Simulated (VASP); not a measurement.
# Sc2Co (I4/mcm) in VASP: further runs

Sc2Co is run at these levels: PBEsol; tasks: single point.

All numbers are computed with VASP 6.6.1; they aren't measurements. Logs are shortened: lines on timing, memory, paths and dates and some standing lists are left out, and cuts for length are marked.

## Step 1: The cell of the first run

It takes space group I4/mcm (No. 140, tetragonal). The conventional cell has a = 6.091 Å, b = 6.091 Å, c = 5.428 Å, α = 90.00°, β = 90.00°, γ = 90.00°. Within 3.5 Å of Sc (site symmetry m2m) lie 4 Co at 2.62 Å and 11 Sc at 3.00 to 3.46 Å. Co (site symmetry 422) has 8 Sc at 2.62 Å and 2 Co at 2.71 Å within 3.5 Å.

## Step 2: Single point, PBEsol (16.78 Å³/atom)

INCAR

```
SYSTEM = Sc2Co
  ALGO = Fast
  EDIFF = 1E-6
  ENCUT = 520
  GGA = PS
  ISIF = 2
  ISMEAR = 0
  LASPH = .True.
  LCHARG = .True.
  LELF = .True.
  LREAL = .False.
  LVHAR = .True.
  LWAVE = .False.
  NBANDS = 40
  NELM = 100
  PREC = Accurate
  SIGMA = 0.1
```

KPOINTS

```
k-points
0
Gamma
  8 8 8
  0 0 0
```

POSCAR

```
Sc2Co
1.0
   -3.0457224711      3.0457224711      2.7139055574
    3.0457224711     -3.0457224711      2.7139055574
    3.0457224711      3.0457224711     -2.7139055574
Sc Co
4 2
Direct
    0.6761079831      0.1761079831      0.8522159662
    0.1761079831      0.3238920169      0.5000000000
    0.3238920169      0.8238920169      0.1477840338
    0.8238920169      0.6761079831      0.5000000000
    0.2500000000      0.2500000000      0.0000000000
    0.7500000000      0.7500000000      0.0000000000
```

Potentials or basis: VASP PAW PBE potentials, release 64 (Sc_sv, Co).

Command:

```console
$ cat potpaw_PBE.64/Sc_sv/POTCAR potpaw_PBE.64/Co/POTCAR > POTCAR
$ mpirun -np 1 vasp_std > vasp.out
```

OUTCAR:

```text
SYSTEM = Sc2Co
   EDIFF = 1E-6
   ENCUT = 520
   GGA = PS
   ISIF = 2
   ISMEAR = 0
   LASPH = .True.
   LREAL = .False.
   NELM = 100
   PREC = Accurate

 ion  position               nearest neighbor table
   1  0.676  0.176  0.852-   5 2.62   6 2.62   5 2.62   6 2.62   3 3.00   3 3.00   3 3.03   4 3.18
                             2 3.18   2 3.18   4 3.18
   2  0.176  0.324  0.500-   6 2.62   5 2.62   5 2.62   6 2.62   4 3.00   4 3.00   4 3.03   1 3.18
                             3 3.18   3 3.18   1 3.18
   3  0.324  0.824  0.148-   5 2.62   6 2.62   5 2.62   6 2.62   1 3.00   1 3.00   1 3.03   4 3.18
                             2 3.18   4 3.18   2 3.18
   4  0.824  0.676  0.500-   5 2.62   6 2.62   6 2.62   5 2.62   2 3.00   2 3.00   2 3.03   3 3.18
                             1 3.18   1 3.18   3 3.18
   5  0.250  0.250  0.000-   3 2.62   1 2.62   2 2.62   2 2.62   4 2.62   4 2.62   3 2.62   1 2.62
                             6 2.71   6 2.71
   6  0.750  0.750  0.000-   3 2.62   1 2.62   4 2.62   4 2.62   2 2.62   2 2.62   1 2.62   3 2.62
                             5 2.71   5 2.71

  LATTYP: Found a body centered tetragonal cell.
 ALAT       =     6.0914449422
 C/A-ratio  =     0.8910547770

  Lattice vectors:

 A1 = (  -3.0457224711,   3.0457224711,   2.7139055574)
 A2 = (   3.0457224711,  -3.0457224711,   2.7139055574)
 A3 = (   3.0457224711,   3.0457224711,  -2.7139055574)

Analysis of symmetry for initial positions (statically):
=====================================================================
 Subroutine PRICEL returns:
 Original cell was already a primitive cell.

 Routine SETGRP: Setting up the symmetry group for a
 body centered tetragonal supercell.

 Subroutine GETGRP returns: Found 16 space group operations
 (whereof  8 operations were pure point group operations)
 out of a pool of 16 trial point group operations.

The static configuration has the point symmetry C_4h.
 The point group associated with its full space group is D_4h.

Analysis of symmetry for dynamics (positions and initial velocities):
=====================================================================
 Subroutine PRICEL returns:
 Original cell was already a primitive cell.

 Routine SETGRP: Setting up the symmetry group for a
 body centered tetragonal supercell.

 Subroutine GETGRP returns: Found 16 space group operations
 (whereof  8 operations were pure point group operations)
 out of a pool of 16 trial point group operations.

The dynamic configuration has the point symmetry C_4h.
 The point group associated with its full space group is D_4h.

 Subroutine INISYM returns: Found 16 space group operations
 (whereof  8 operations are pure point group operations),
 and found     1 'primitive' translations

----------------------------------------------------------------------------------------

                                     Primitive cell

  volume of cell :     100.7014

  direct lattice vectors                    reciprocal lattice vectors
    -3.045722471  3.045722471  2.713905557     0.000000000  0.164164662  0.184236330
     3.045722471 -3.045722471  2.713905557     0.164164662  0.000000000  0.184236330
     3.045722471  3.045722471 -2.713905557     0.164164662  0.164164662  0.000000000

  length of vectors
     5.090985574  5.090985574  5.090985574     0.246765195  0.246765195  0.232163891

  position of ions in fractional coordinates (direct lattice)
     0.676107983  0.176107983  0.852215966
     0.176107983  0.323892017  0.500000000
     0.323892017  0.823892017  0.147784034
     0.823892017  0.676107983  0.500000000
     0.250000000  0.250000000  0.000000000
     0.750000000  0.750000000  0.000000000

  ion indices of the primitive-cell ions
   primitive index   ion index
                 1           1
                 2           2
                 3           3
                 4           4
                 5           5
                 6           6

----------------------------------------------------------------------------------------

 KPOINTS: k-points

Automatic generation of k-mesh.
 Grid dimensions read from file:
 generate k-points for:    8    8    8

 Generating k-lattice:

  Cartesian coordinates                     Fractional coordinates (reciprocal lattice)
     0.000000000  0.020520583  0.023029541     0.125000000  0.000000000 -0.000000000
     0.020520583  0.000000000  0.023029541     0.000000000  0.125000000 -0.000000000
     0.020520583  0.020520583  0.000000000     0.000000000  0.000000000  0.125000000

  Length of vectors
     0.030845649  0.030845649  0.029020486

  Shift w.r.t. Gamma in fractional coordinates (k-lattice)
     0.000000000  0.000000000  0.000000000

 Subroutine IBZKPT returns following result:
 ===========================================

 Found     59 irreducible k-points:

 Following reciprocal coordinates:
            Coordinates               Weight
  0.000000  0.000000  0.000000      1.000000
  0.125000  0.000000  0.000000      8.000000
  0.250000  0.000000  0.000000      8.000000
  0.375000 -0.000000  0.000000      8.000000
  0.500000  0.000000  0.000000      4.000000
  0.125000  0.125000  0.000000      8.000000
[... 16 lines left out ...]
  0.250000  0.125000  0.125000     16.000000
  0.375000  0.125000  0.125000      8.000000
 [... further k-points ...]
   k-points           NKPTS =     59   k-points in BZ     NKDIM =     59   number of bands    NBANDS=     40
   number of dos      NEDOS =    301   number of ions     NIONS =      6
   total plane-waves  NPLWV =  64000
   dimension x,y,z NGX =    40 NGY =   40 NGZ =   40
   dimension x,y,z NGXF=    80 NGYF=   80 NGZF=   80
   ions per type =               4   2
   NGX,Y,Z   is equivalent  to a cutoff of  13.06, 13.06, 13.06 a.u.
   NGXF,Y,Z  is equivalent  to a cutoff of  26.12, 26.12, 26.12 a.u.
 SYSTEM =  Sc2Co
   PREC   = accura    normal or accurate (medium, high low for compatibility)
   ISTART =      0    job   : 0-new  1-cont  2-samecut
   ICHARG =      2    charge: 1-file 2-atom 10-const
   ISPIN  =      1    spin polarized calculation?
   LNONCOLLINEAR =      F non collinear calculations
   LSORBIT =      F    spin-orbit coupling
   LASPH  =      T    aspherical Exc in radial PAW
   ENCUT  =  520.0 eV  38.22 Ry    6.18 a.u.   9.47  9.47  9.47*2*pi/ulx,y,z
   NELM   =    100;   NELMIN=  2; NELMDL= -5     # of ELM steps
   EDIFF  = 0.1E-05   stopping-criterion for ELM
   LREAL  =      F    real-space projection
[... 7 lines left out ...]
   TEBEG  =    0.0;   TEEND  =   0.0 temperature during run
   PSTRESS=    0.0 pullay stress
   NELECT =      62.0000    total number of electrons
   NUPDOWN=      -1.0000    fix difference up-down
   EMIN   =  10.00;   EMAX   =-10.00  energy-range for DOS
   EFERMI =   0.00;   METHOD = LEGACY
   ISMEAR =     0;   SIGMA  =   0.10  broadening in eV -4-tet -1-fermi 0-gaus
   EFERMI_NEDOS =   21; number of points for ismear=-14 and -15
   IALGO  =     68    algorithm
   IMIX   =      4    mixing-type and parameters
     AMIX     =   0.40;   BMIX     =  1.00
     AMIX_MAG =   1.60;   BMIX_MAG =  1.00
  volume/ion in A,a.u.               =      16.78       113.26
  Fermi-wavevector in a.u.,A,eV,Ry     =   1.392709  2.631838 26.390368  1.939637
  Thomas-Fermi vector in A             =   2.516425
   LORBIT       =      0    0 simple, 1 ext, 2 COOP (PROOUT), +10 PAW based schemes
   GGA     = PS    functional components
   LHFCALC =     F    Hartree Fock is set to
   AEXX    =    0.0000 exact exchange contribution
   IVDW    =     0    specifies the selected vdW correction
   LEPSILON=     F    determine dielectric tensor
   LRPA    =     F    only Hartree local field effects (RPA)
 non-spin polarized calculation
 RMM-DIIS sequential band-by-band and
 Gauss-broadening in eV      SIGMA  =   0.10
  energy-cutoff  :      520.00
  volume of cell :      100.70
 maximum number of plane-waves:      2743
 NGX is ok and might be reduce to    40
   NGX = 19   NGY = 19   NGZ = 19

 number of electron      62.0000005 magnetization

 Free energy of the ion-electron system (eV)
  ---------------------------------------------------
  ext. energy  EPLUGINS =         0.00000000
  ---------------------------------------------------
  free energy    TOTEN  =       -43.32838561 eV

  energy without entropy =      -43.29381155  energy(sigma->0) =      -43.31109858

 E-fermi :   6.1044     XC(G=0): -11.4902

 val. band max:        6.1012335439   @ k =   0.2500   0.1250   0.1250
 cond. band min:       6.1063570774   @ k =  -0.3750   0.5000   0.2500
 fundamental gap:      0.0051235335
 Fermi energy:         6.1044388617

 k-point     1 :       0.0000    0.0000    0.0000
  band No.  band energies     occupation
      1     -42.7344      2.00000
      2     -42.6531      2.00000
      3     -42.6106      2.00000
      4     -42.6106      2.00000
      5     -21.7312      2.00000
      6     -21.6204      2.00000
[... 32 lines left out ...]
     39       7.8859      0.00000
     40       8.0900      0.00000

 k-point     2 :       0.1250    0.0000    0.0000
  band No.  band energies     occupation
      1     -42.7292      2.00000
      2     -42.6525      2.00000
      3     -42.6142      2.00000
      4     -42.6126      2.00000
      5     -21.7341      2.00000
      6     -21.6293      2.00000
[... 32 lines left out ...]
     39       7.8445      0.00000
     40       8.1808      0.00000

 k-point     3 :       0.2500    0.0000    0.0000
  band No.  band energies     occupation
      1     -42.7149      2.00000
      2     -42.6510      2.00000
      3     -42.6243      2.00000
      4     -42.6180      2.00000
      5     -21.7384      2.00000
      6     -21.6635      2.00000
[... 32 lines left out ...]
     39       7.9761      0.00000
     40       8.3745      0.00000

 k-point     4 :       0.3750   -0.0000    0.0000
  band No.  band energies     occupation
      1     -42.6942      2.00000
      2     -42.6540      2.00000
      3     -42.6345      2.00000
      4     -42.6254      2.00000
      5     -21.7364      2.00000
      6     -21.6986      2.00000
[... 32 lines left out ...]
     39       7.8928      0.00000
     40       8.3880      0.00000
[... 772 lines left out ...]
     39       7.7166      0.00000
     40       8.7398      0.00000

 k-point    23 :       0.2500    0.1250    0.1250
  band No.  band energies     occupation
      1     -42.6888      2.00000
      2     -42.6538      2.00000
      3     -42.6377      2.00000
      4     -42.6277      2.00000
      5     -21.7113      2.00000
      6     -21.6830      2.00000
[... 32 lines left out ...]
     39       7.7023      0.00000
     40       8.5800      0.00000

 k-point    24 :       0.3750    0.1250    0.1250
  band No.  band energies     occupation
      1     -42.6683      2.00000
      2     -42.6683      2.00000
      3     -42.6357      2.00000
      4     -42.6357      2.00000
      5     -21.6996      2.00000
      6     -21.6996      2.00000
[... 32 lines left out ...]
     39       8.1191      0.00000
     40       8.1191      0.00000

 [... further k-points ...]

------------------------ aborting loop because EDIFF is reached ----------------------------------------

  FORCE on cell =-STRESS in cart. coord.  units (eV):
  Direction    XX          YY          ZZ          XY          YZ          ZX
  --------------------------------------------------------------------------------------
  -------------------------------------------------------------------------------------
  Total        4.1137427      4.1137427      4.1367488      0.0000000      0.0000000      0.0000000
  in kB       65.4504032     65.4504032     65.8164347      0.0000000      0.0000000      0.0000000
  external PRESSURE =      65.5724137 kB  Pullay stress =       0.0000000 kB

 VOLUME and BASIS-vectors are now :
 -----------------------------------------------------------------------------
  energy-cutoff  :      520.00
  volume of cell :      100.70
      direct lattice vectors                 reciprocal lattice vectors
    -3.045722471  3.045722471  2.713905557     0.000000000  0.164164662  0.184236330
     3.045722471 -3.045722471  2.713905557     0.164164662  0.000000000  0.184236330
     3.045722471  3.045722471 -2.713905557     0.164164662  0.164164662  0.000000000

 POSITION                                       TOTAL-FORCE (eV/Angst)
 -----------------------------------------------------------------------------------
      1.07275      4.11847      0.00000        -0.011244     -0.011244      0.000000
      1.97297      1.07275      0.00000         0.011244     -0.011244      0.000000
      1.97297     -1.07275      2.71391         0.011244      0.011244     -0.000000
      1.07275      1.97297      2.71391        -0.011244      0.011244      0.000000
      0.00000      0.00000      1.35695        -0.000000     -0.000000     -0.000000
      0.00000      0.00000      4.07086        -0.000000     -0.000000     -0.000000
 -----------------------------------------------------------------------------------
    total drift:                                0.000000     -0.000000      0.000000

  FREE ENERGIE OF THE ION-ELECTRON SYSTEM (eV)
  ---------------------------------------------------
  free  energy   TOTEN  =       -43.3283856092 eV

  energy  without entropy=      -43.2938115526  energy(sigma->0) =      -43.31109858
```

Run time: 9.9 min. Hardware: 1 thread of Oxide Virtual Turin-like, shared host; peak memory 0.33 GiB.

Results:

```
Free energy            : -43.3284 eV
Pressure               : 6.6 GPa
Largest force          : 0.016 eV/Å
Band gap on the k mesh : zero (bands 31 and 32 overlap by 0.70 eV)
```

Forces in eV/Å, atoms in the order of the input:
```
Sc  -0.011 -0.011  0.000
Sc   0.011 -0.011  0.000
Sc   0.011  0.011  0.000
Sc  -0.011  0.011  0.000
Co   0.000  0.000  0.000
Co   0.000  0.000  0.000
```

Caveat: the cell stands under pressure; the PAW data sets were made with another functional, which shifts forces and pressure a little; the run has no spin polarisation. Spin polarisation is off, so any magnetic state and its effect on volume and gap are missing.

## Step 3: Single point, PBEsol (17.32 Å³/atom)

This run uses another cell than the first one, of 17.32 Å³/atom.

INCAR

```
ALGO = Fast
EDIFF = 1E-7
ENCUT = 520
GGA = PS
ISIF = 2
ISMEAR = 0
LASPH = T
LCHARG = T
LELF = T
LREAL = F
LVHAR = T
LWAVE = F
NBANDS = 40
NELM = 100
PREC = Accurate
SIGMA = 0.1
```

KPOINTS

```
k-points
0
Gamma
  8 8 8
```

POSCAR

```
Sc2Co
1.0
   -3.0764419608      3.0764419608      2.7448702082
    3.0764419608     -3.0764419608      2.7448702082
    3.0764419608      3.0764419608     -2.7448702082
Sc Co
4 2
Direct
    0.6771627506      0.1771627506      0.8543255013
    0.1771627506      0.3228372494      0.5000000000
    0.3228372494      0.8228372494      0.1456744987
    0.8228372494      0.6771627506      0.5000000000
    0.2500000000      0.2500000000      0.0000000000
    0.7500000000      0.7500000000      0.0000000000
```

Potentials or basis: VASP PAW PBE potentials, release 64 (Sc_sv, Co).

Command:

```console
$ cat potpaw_PBE.64/Sc_sv/POTCAR potpaw_PBE.64/Co/POTCAR > POTCAR
$ mpirun -np 1 vasp_std > vasp.out
```

OUTCAR:

```text
EDIFF = 1E-7
   ENCUT = 520
   GGA = PS
   ISIF = 2
   ISMEAR = 0
   LASPH = T
   LREAL = F
   NELM = 100
   PREC = Accurate

 ion  position               nearest neighbor table
   1  0.677  0.177  0.854-   5 2.65   6 2.65   5 2.65   6 2.65   3 3.02   3 3.02   3 3.08   2 3.20
                             4 3.20   4 3.20   2 3.20
   2  0.177  0.323  0.500-   6 2.65   5 2.65   5 2.65   6 2.65   4 3.02   4 3.02   4 3.08   3 3.20
                             1 3.20   1 3.20   3 3.20
   3  0.323  0.823  0.146-   5 2.65   6 2.65   5 2.65   6 2.65   1 3.02   1 3.02   1 3.08   4 3.20
                             2 3.20   4 3.20   2 3.20
   4  0.823  0.677  0.500-   5 2.65   6 2.65   6 2.65   5 2.65   2 3.02   2 3.02   2 3.08   3 3.20
                             1 3.20   1 3.20   3 3.20
   5  0.250  0.250  0.000-   3 2.65   1 2.65   2 2.65   4 2.65   2 2.65   4 2.65   1 2.65   3 2.65
                             6 2.74   6 2.74
   6  0.750  0.750  0.000-   3 2.65   1 2.65   2 2.65   4 2.65   4 2.65   2 2.65   1 2.65   3 2.65
                             5 2.74   5 2.74

  LATTYP: Found a body centered tetragonal cell.
 ALAT       =     6.1528839216
 C/A-ratio  =     0.8922223280

  Lattice vectors:

[... 194 lines left out ...]
 fundamental gap:      0.0048830860
 Fermi energy:         5.8425506271

 k-point     1 :       0.0000    0.0000    0.0000
  band No.  band energies     occupation
      1     -43.0809      2.00000
      2     -43.0099      2.00000
      3     -42.9724      2.00000
      4     -42.9724      2.00000
      5     -22.0518      2.00000
      6     -21.9530      2.00000
[... 1021 lines left out ...]
     39       7.8168      0.00000
     40       7.8169      0.00000

 [... further k-points ...]

------------------------ aborting loop because EDIFF is reached ----------------------------------------

  FORCE on cell =-STRESS in cart. coord.  units (eV):
  Direction    XX          YY          ZZ          XY          YZ          ZX
  --------------------------------------------------------------------------------------
  -------------------------------------------------------------------------------------
  Total        1.9783268      1.9783268      2.0065463      0.0000000      0.0000000      0.0000000
  in kB       30.5020736     30.5020736     30.9371642      0.0000000      0.0000000      0.0000000
  external PRESSURE =      30.6471038 kB  Pullay stress =       0.0000000 kB

 VOLUME and BASIS-vectors are now :
 -----------------------------------------------------------------------------
  energy-cutoff  :      520.00
  volume of cell :      103.92
      direct lattice vectors                 reciprocal lattice vectors
    -3.076441961  3.076441961  2.744870208     0.000000000  0.162525413  0.182157975
     3.076441961 -3.076441961  2.744870208     0.162525413  0.000000000  0.182157975
     3.076441961  3.076441961 -2.744870208     0.162525413  0.162525413  0.000000000

 POSITION                                       TOTAL-FORCE (eV/Angst)
 -----------------------------------------------------------------------------------
      1.09006      4.16650     -0.00000        -0.011220     -0.011220     -0.000000
      1.98638      1.09006      0.00000         0.011220     -0.011220     -0.000000
      1.98638     -1.09006      2.74487         0.011220      0.011220      0.000000
      1.09006      1.98638      2.74487        -0.011220      0.011220     -0.000000
      0.00000      0.00000      1.37244         0.000000      0.000000      0.000000
      0.00000      0.00000      4.11731        -0.000000      0.000000      0.000000
 -----------------------------------------------------------------------------------
    total drift:                                0.000000      0.000000     -0.000000

  FREE ENERGIE OF THE ION-ELECTRON SYSTEM (eV)
  ---------------------------------------------------
  free  energy   TOTEN  =       -43.4246856061 eV

  energy  without entropy=      -43.3892691284  energy(sigma->0) =      -43.40697737
```

Wall time 13 min (1 thread of Oxide Virtual Turin-like, shared host); peak memory 0.34 GiB.

Results:

```
Free energy            : -43.4247 eV
Pressure               : 3.1 GPa
Largest force          : 0.016 eV/Å
Band gap on the k mesh : zero (bands 31 and 32 overlap by 0.68 eV)
```

Forces on the atoms (eV/Å):
```
Sc  -0.011 -0.011  0.000
Sc   0.011 -0.011  0.000
Sc   0.011  0.011  0.000
Sc  -0.011  0.011  0.000
Co   0.000  0.000  0.000
Co   0.000  0.000  0.000
```

Caveat: the cell stands under pressure; the PAW data sets were made with another functional, which shifts forces and pressure a little; the run has no spin polarisation. Spin polarisation is off, so any magnetic state and its effect on volume and gap are missing.

(Continued in part 2 of 2.)
